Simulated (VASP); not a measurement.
Input of a VASP 6.6.1 run:

File POSCAR:

```
ZnSe
1.0
    0.0000000000      2.8338000000      2.8338000000
    2.8338000000      0.0000000000      2.8338000000
    2.8338000000      2.8338000000      0.0000000000
Se Zn
1 1
Direct
    0.7500000000      0.7500000000      0.7500000000
    0.0000000000      0.0000000000      0.0000000000
```

Contents of INCAR.step1:

```
ALGO = Normal ; EDIFF = 1E-5
ENCUT = 520 ; GGA = PE
ISIF = 2 ; ISMEAR = -1
LASPH = T ; LCHARG = F
LREAL = F ; LWAVE = T
NBANDS = 16 ; NELM = 100
PREC = Accurate ; SIGMA = 0.05
```

The input INCAR.step2:

```
AEXX = 0.25 ; ALGO = Normal
EDIFF = 1E-6 ; ENCUT = 520
GGA = PE ; ISIF = 2
ISMEAR = -1 ; ISTART = 1
LASPH = T ; LCHARG = F
LHFCALC = T ; LREAL = F
LWAVE = F ; NBANDS = 16
NELM = 100 ; PREC = Accurate
PRECFOCK = Normal ; SIGMA = 0.05
```

File KPOINTS:

```
k-points
0
Gamma
  6 6 6
```

Potentials or basis: VASP PAW PBE potentials, release 64 (Se, Zn).

Command:

```console
$ cat potpaw_PBE.64/Se/POTCAR potpaw_PBE.64/Zn/POTCAR > POTCAR
$ cp INCAR.step1 INCAR
$ mpirun -np 1 vasp_std > vasp.out
$ cp INCAR.step2 INCAR
$ mpirun -np 1 vasp_std > vasp.out
```

**Question.** Predict the pressure.

**Answer.** 0.9 GPa.

**Question.** What does it give for the band gap on the k mesh?

**Answer.** 3.05 eV, direct.

Caveat: the PAW data sets were made with another functional, which shifts forces and pressure a little.

**What was measured.**

From “Alloy Disordering Effects on the Thermal Conductivity and Energy Gap Temperature Dependence of Cd1−xZnxSe Ternary Crystals Grown by the Bridgman Method”, 2023, pmc:10253836, for a bulk crystal of ZnSe at 300 K: band gap 2.695 ± 0.003 eV (an exciton energy, a little under the gap).

A measured gap of ZnSe is 2.695 eV (an exciton energy, a little under the gap; 300 K; “Alloy Disordering Effects on the Thermal Conductivity and Energy Gap Temperature Dependence of Cd1−xZnxSe Ternary Crystals Grown by the Bridgman Method”, 2023, pmc:10253836); the calculated 3.05 eV misses it by +0.36 eV. Spin-orbit coupling on Se is left out. The value is that of PBE0, without temperature or zero-point motion.

The PBE0 single point behind this (2 atoms in its input) took 33 min of wall time on one MPI rank of Intel Xeon Platinum 8375C (Ice Lake). The host was shared with other jobs.
